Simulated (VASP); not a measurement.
**CdO (Monteponite): structure and properties in VASP**

Aim: relax CdO (Monteponite) with PBEsol, compute its properties on that cell and hold them against experiment. The steps: full relaxation (PBEsol), single point with fields (PBEsol), bands along the symmetry lines (PBEsol), density of states (PBEsol) and zone-centre phonons (PBEsol). Left out of this account: 1 further run (relaxation: a spoilt try). The start is a cell from a database of measured crystal structures.

Program: VASP 6.6.1. Level of theory: PBEsol; plane waves and PAW (Cd, O). Results are calculated unless marked as measured.

Experimental background.

For CdO, rocksalt (literature value from the 1960s), “Correlations of charge neutrality level with electronic structure and p-d hybridization” (2017, pmc:5244377) quotes earlier work: infrared mode (zone-centre TO) 262 cm⁻¹ [Literature value from 1960s infrared work, described only as suggested; sample details …].

## 1. The structure

Before any relaxation, the start is as follows. Symmetry: Fm-3m, No. 225, cubic system. Conventional cell: a = 4.699 Å, b = 4.699 Å, c = 4.699 Å, α = 90.00°, β = 90.00°, γ = 90.00°. Nearest to Cd lie 6 O at 2.35 Å. Nearest to O lie 6 Cd at 2.35 Å. Farther neighbours and most contacts between anions are not listed.

Structure file:

```cif
data_structure
_symmetry_space_group_name_H-M 'P 1'
_symmetry_Int_Tables_number 1
_cell_length_a 3.3227
_cell_length_b 3.3227
_cell_length_c 3.3227
_cell_angle_alpha 60.000
_cell_angle_beta 60.000
_cell_angle_gamma 60.000
_cell_volume 25.94
loop_
_atom_site_label
_atom_site_type_symbol
_atom_site_fract_x
_atom_site_fract_y
_atom_site_fract_z
_atom_site_occupancy
Cd1 Cd 0.00000 0.00000 0.00000 1
O2 O 0.50000 0.50000 0.50000 1
```

## 2. Full relaxation (PBEsol)

Properties are meant for the cell that this level of theory prefers, so cell and atoms are relaxed first (ISIF = 3) until forces and stress are small; EDIFFG sets the threshold. PBEsol restores the gradient expansion of exchange and is tuned for the cells of solids.

The input, INCAR:

```
SYSTEM = CdO
PREC = Accurate
ENCUT = 520
EDIFF = 1E-06
NELM = 100
ISMEAR = 0
SIGMA = 0.05
LREAL = .FALSE.
ALGO = Normal
GGA = PS
NBANDS = 15
LORBIT = 11
LWAVE = .FALSE.
LCHARG = .FALSE.
KPAR = 2
IBRION = 2
NSW = 60
ISIF = 3
EDIFFG = -0.01
```

The input, POSCAR:

```
CdO
1.0
    0.0000000000      2.3495000000      2.3495000000
    2.3495000000      0.0000000000      2.3495000000
    2.3495000000      2.3495000000      0.0000000000
Cd O
1 1
Direct
    0.0000000000      0.0000000000      0.0000000000
    0.5000000000      0.5000000000      0.5000000000
```

The input, KPOINTS:

```
Automatic mesh
0
Gamma
8 8 8
0 0 0
```

The projector-augmented-wave data sets are Cd and O (PBE family, release 64).

On the command line:

```bash
> mpirun -np 2 vasp_std
```

The program printed:

```text
[banner, memory and clock lines left out]
running    2 mpi-ranks, on    1 nodes
 distrk:  each k-point on    1 cores,    2 groups
 distr:  one band on    1 cores,    1 groups

 POSCAR found type information on POSCAR CdO
 POSCAR found :  2 types and       2 ions
|                                                                             |
|               ----> ADVICE to this user running VASP <----                  |
|                                                                             |
|     You enforced a specific xc type in the INCAR file but a different       |
|     [... a line on the potential file left out ...]
|     I HOPE YOU KNOW WHAT YOU ARE DOING!                                     |
|                                                                             |

 LDA part: xc-table for (Slater+PW92), standard interpolation
 POSCAR, INCAR and KPOINTS ok, starting setup
 FFT: planning ... GRIDC
 FFT: planning ... GRID_SOFT
 FFT: planning ... GRID
 WAVECAR not read
 entering main loop
       N       E                     dE             d eps       ncg     rms          rms(c)
DAV:   1     0.112557371630E+03    0.11256E+03   -0.10612E+04   918   0.124E+03
DAV:   2    -0.680762448079E+01   -0.11936E+03   -0.11153E+03   996   0.302E+02
DAV:   3    -0.100659846498E+02   -0.32584E+01   -0.32524E+01   975   0.551E+01
DAV:   4    -0.100732981892E+02   -0.73135E-02   -0.73134E-02  1115   0.262E+00
DAV:   5    -0.100733182277E+02   -0.20039E-04   -0.20038E-04  1031   0.121E-01    0.996E+00
DAV:   6    -0.857359880036E+01    0.14997E+01   -0.43955E+00  1142   0.379E+01    0.901E+00
DAV:   7    -0.852944208065E+01    0.44157E-01   -0.60255E-01   870   0.772E+00    0.474E+00
DAV:   8    -0.850860473262E+01    0.20837E-01   -0.11016E-01   912   0.297E+00    0.653E-01
DAV:   9    -0.850453943272E+01    0.40653E-02   -0.82309E-03  1003   0.951E-01    0.133E-01
DAV:  10    -0.850450586526E+01    0.33567E-04   -0.10835E-03   912   0.333E-01    0.497E-02
DAV:  11    -0.850452777847E+01   -0.21913E-04   -0.53327E-05  1031   0.765E-02    0.144E-02
DAV:  12    -0.850452478701E+01    0.29915E-05   -0.87505E-06  1022   0.391E-02    0.395E-03
DAV:  13    -0.850452470379E+01    0.83222E-07   -0.42488E-07   519   0.744E-03
   1 F= -.85045247E+01 E0= -.85044023E+01  d E =-.850452E+01
 curvature:   0.00 expect dE= 0.000E+00 dE for cont linesearch  0.000E+00
 trial: gam= 0.00000 g(F)=  0.458E-65 g(S)=  0.106E-02 ort = 0.000E+00 (trialstep = 0.100E+01)
 search vector abs. value=  0.106E-02
 bond charge predicted
       N       E                     dE             d eps       ncg     rms          rms(c)
DAV:   1    -0.851791204809E+01   -0.13387E-01   -0.24726E-01   898   0.681E+00    0.823E-01
DAV:   2    -0.850601706674E+01    0.11895E-01   -0.27597E-02   912   0.217E+00    0.265E-01
DAV:   3    -0.850488889556E+01    0.11282E-02   -0.22973E-03   989   0.903E-01    0.281E-01
DAV:   4    -0.850475072036E+01    0.13818E-03   -0.24239E-04   926   0.154E-01    0.166E-01
DAV:   5    -0.850469708105E+01    0.53639E-04   -0.28525E-05   912   0.627E-02    0.143E-02
DAV:   6    -0.850469658856E+01    0.49250E-06   -0.39069E-06   925   0.211E-02
   2 F= -.85046966E+01 E0= -.85045736E+01  d E =-.171885E-03
 trial-energy change:   -0.000172  1 .order   -0.000184   -0.001061    0.000693
 step:   0.5949(harm=  0.6050)  dis= 0.00000  next Energy=    -8.504838 (dE=-0.313E-03)
 bond charge predicted
       N       E                     dE             d eps       ncg     rms          rms(c)
DAV:   1    -0.850702135067E+01   -0.23243E-02   -0.40507E-02   898   0.274E+00    0.329E-01
DAV:   2    -0.850505244519E+01    0.19689E-02   -0.45189E-03   912   0.886E-01    0.105E-01
DAV:   3    -0.850487048194E+01    0.18196E-03   -0.37504E-04   982   0.368E-01    0.110E-01
DAV:   4    -0.850485128202E+01    0.19200E-04   -0.39340E-05   926   0.621E-02    0.652E-02
DAV:   5    -0.850484631412E+01    0.49679E-05   -0.46960E-06   912   0.249E-02    0.511E-03
DAV:   6    -0.850484666576E+01   -0.35164E-06   -0.57417E-07   442   0.819E-03
   3 F= -.85048467E+01 E0= -.85047239E+01  d E =-.321962E-03
 curvature:  -0.30 expect dE=-0.646E-07 dE for cont linesearch -0.646E-07
 trial: gam= 0.00000 g(F)=  0.494E-59 g(S)=  0.214E-06 ort =-0.151E-04 (trialstep = 0.919E+00)
 search vector abs. value=  0.214E-06
 reached required accuracy - stopping structural energy minimisation
```

Elapsed: 8.2 s, on 2 MPI ranks of AMD EPYC 9R45, shared host; peak memory 0.28 GiB.

Lines that name or quote the potential files are left out of all logs, and their timing lines are given in words.

From OUTCAR (step 2):

```text
ion  position               nearest neighbor table
   1  0.000  0.000  0.000-   2 2.35   2 2.35   2 2.35   2 2.35   2 2.35   2 2.35
   2  0.500  0.500  0.500-   1 2.35   1 2.35   1 2.35   1 2.35   1 2.35   1 2.35

  LATTYP: Found a face centered cubic cell.
 ALAT       =     4.6990000000

 Subroutine GETGRP returns: Found 48 space group operations
 (whereof 48 operations were pure point group operations)

The static configuration has the point symmetry O_h .

 Found     29 irreducible k-points:

   k-points           NKPTS =     29   k-points in BZ     NKDIM =     29   number of bands    NBANDS=     15

   dimension x,y,z NGX =    28 NGY =   28 NGZ =   28
   dimension x,y,z NGXF=    56 NGYF=   56 NGZF=   56

   ENCUT  =  520.0 eV  38.22 Ry    6.18 a.u.   6.18  6.18  6.18*2*pi/ulx,y,z

   NELECT =      18.0000    total number of electrons

 k-points in reciprocal lattice and weights: Automatic mesh
   0.00000000  0.00000000  0.00000000       0.002
   0.12500000  0.00000000  0.00000000       0.016
   0.25000000  0.00000000  0.00000000       0.016
   0.37500000  0.00000000  0.00000000       0.016
   0.50000000  0.00000000  0.00000000       0.008
   0.12500000  0.12500000  0.00000000       0.012
   0.25000000  0.12500000  0.00000000       0.047
   0.37500000  0.12500000  0.00000000       0.047
   0.50000000  0.12500000  0.00000000       0.047
[...]
-0.37500000  0.50000000  0.12500000       0.023
  -0.25000000  0.50000000  0.25000000       0.012

 average (electrostatic) potential at core
       1 -37.6268       2 -72.0664

 E-fermi :   1.8760

 k-point     1 :       0.0000    0.0000    0.0000
  band No.  band energies     occupation
    ...
      6      -4.5143      2.00000
      7       0.4914      2.00000
      8       0.4914      2.00000
      9       0.4914      2.00000
     10       1.2924      2.00000
     11      16.5944      0.00000
     12      18.6814      0.00000
     13      18.6814      0.00000
     14      18.6814      0.00000
     15      19.8237      0.00000

 k-point     2 :       0.1250    0.0000    0.0000
  band No.  band energies     occupation
    ...
      5      -4.6023      2.00000
      6      -4.6023      2.00000
      7      -0.6866      2.00000
      8       0.7032      2.00000
      9       0.7032      2.00000
     10       2.6949      0.00000
     11      14.7535      0.00000
     12      17.4822      0.00000
     13      17.4822      0.00000
     14      18.0671      0.00000
    ...

 k-point     3 :       0.2500    0.0000    0.0000
  band No.  band energies     occupation
    ...
      5      -4.5084      2.00000
      6      -4.5084      2.00000
      7      -1.6451      2.00000
      8       1.1858      2.00000
      9       1.1858      2.00000
     10       4.3568      0.00000
     11      11.9123      0.00000
     12      15.5780      0.00000
     13      15.5780      0.00000
     14      18.3155      0.00000
    ...

  Total       -0.0017181     -0.0017181     -0.0017181      0.0000000      0.0000000     -0.0000000
  in kB       -0.1055723     -0.1055723     -0.1055723      0.0000000      0.0000000     -0.0000000
  external PRESSURE =      -0.1055723 kB  Pullay stress =       0.0000000 kB

  energy-cutoff  :      520.00
  volume of cell :       26.07
      direct lattice vectors                 reciprocal lattice vectors
    -0.000000000  2.353582498  2.353582498    -0.212442096  0.212442096  0.212442096
     2.353582498 -0.000000000  2.353582498     0.212442096 -0.212442096  0.212442096
     2.353582498  2.353582498 -0.000000000     0.212442096  0.212442096 -0.212442096

 POSITION                                       TOTAL-FORCE (eV/Angst)
 -----------------------------------------------------------------------------------
      0.00000      0.00000      0.00000         0.000000      0.000000      0.000000
      2.35358      2.35358      2.35358        -0.000000     -0.000000     -0.000000
 -----------------------------------------------------------------------------------
    total drift:                                0.000000      0.000000      0.000000

  FREE ENERGIE OF THE ION-ELECTRON SYSTEM (eV)
  ---------------------------------------------------
  free  energy   TOTEN  =        -8.5048466658 eV

  energy  without entropy=       -8.5046011642  energy(sigma->0) =       -8.50472391

 reached required accuracy - stopping structural energy minimisation

 total charge
# of ion       s       p       d       tot
------------------------------------------
    1        0.339   0.260   9.645  10.244
    2        1.570   3.333   0.000   4.903
--------------------------------------------------
tot          1.909   3.593   9.645  15.147

[... 3 further parts left out ...]
```

The k-mesh is coarse for a metal. The PAW data sets were made with PBE, which is usual practice but a small mismatch for other functionals. The run keeps the 48 symmetry operations of its start, so it cannot find a distortion of lower symmetry.

The steps of the relaxation:

```tsv
step	energy less that of the first step (eV)	largest force (eV/Å)	pressure (GPa)	volume (Å³)
1	0.0000	0.0000	0.75	25.94
2	-0.0002	0.0000	-0.48	26.17
3	-0.0003	0.0000	-0.01	26.07
```

```tsv
conventional cell, symmetrised	before	after	change
a (Å)	4.699	4.707	+0.2 %
b (Å)	4.699	4.707	+0.2 %
c (Å)	4.699	4.707	+0.2 %
volume (Å³/atom)	12.97	13.04	+0.5 %
```

The relaxed structure:

```
Cd O
1.0
     0.00000    2.35358    2.35358
     2.35358    0.00000    2.35358
     2.35358    2.35358    0.00000
Cd O
1 1
Direct
  0.00000 0.00000 0.00000
  0.50000 0.50000 0.50000
```

Numbers from this step:

- electrons: 18
- bands: 15
- irreducible k-points: 29
- symmetry operations: 48
- free energy (TOTEN): -8.505 eV
- energy at zero smearing: -8.505 eV
- Fermi energy: 1.876 eV
- pressure: -0.01056 GPa
- metallic: yes
- SCF cycles over all ionic steps: 25

It ends with forces that vanish by symmetry and a pressure of -0.01 GPa. The volume lies +0.5 % from that of the database's start.

[end of part 1 of 3]

[Lines on the potential files, build, host, timing and source positions are cut from VASP's logs without a mark.]

[Logs are printed without paths, hosts, clocks, repeated set-up lines and the standing remarks that a program may print on its own settings, such as how far it seeks lower states.]

[Hosts, paths, dates, database ids (printed as entryN), source tags and the programs' standing remarks are cut or masked in the printed files.]

[A measured line is paired with the nearest computed mode of its activity, which favours agreement.]

[In band tables of VASP the shares of atoms and orbitals are scaled to a sum of 1 inside the atoms' spheres.]
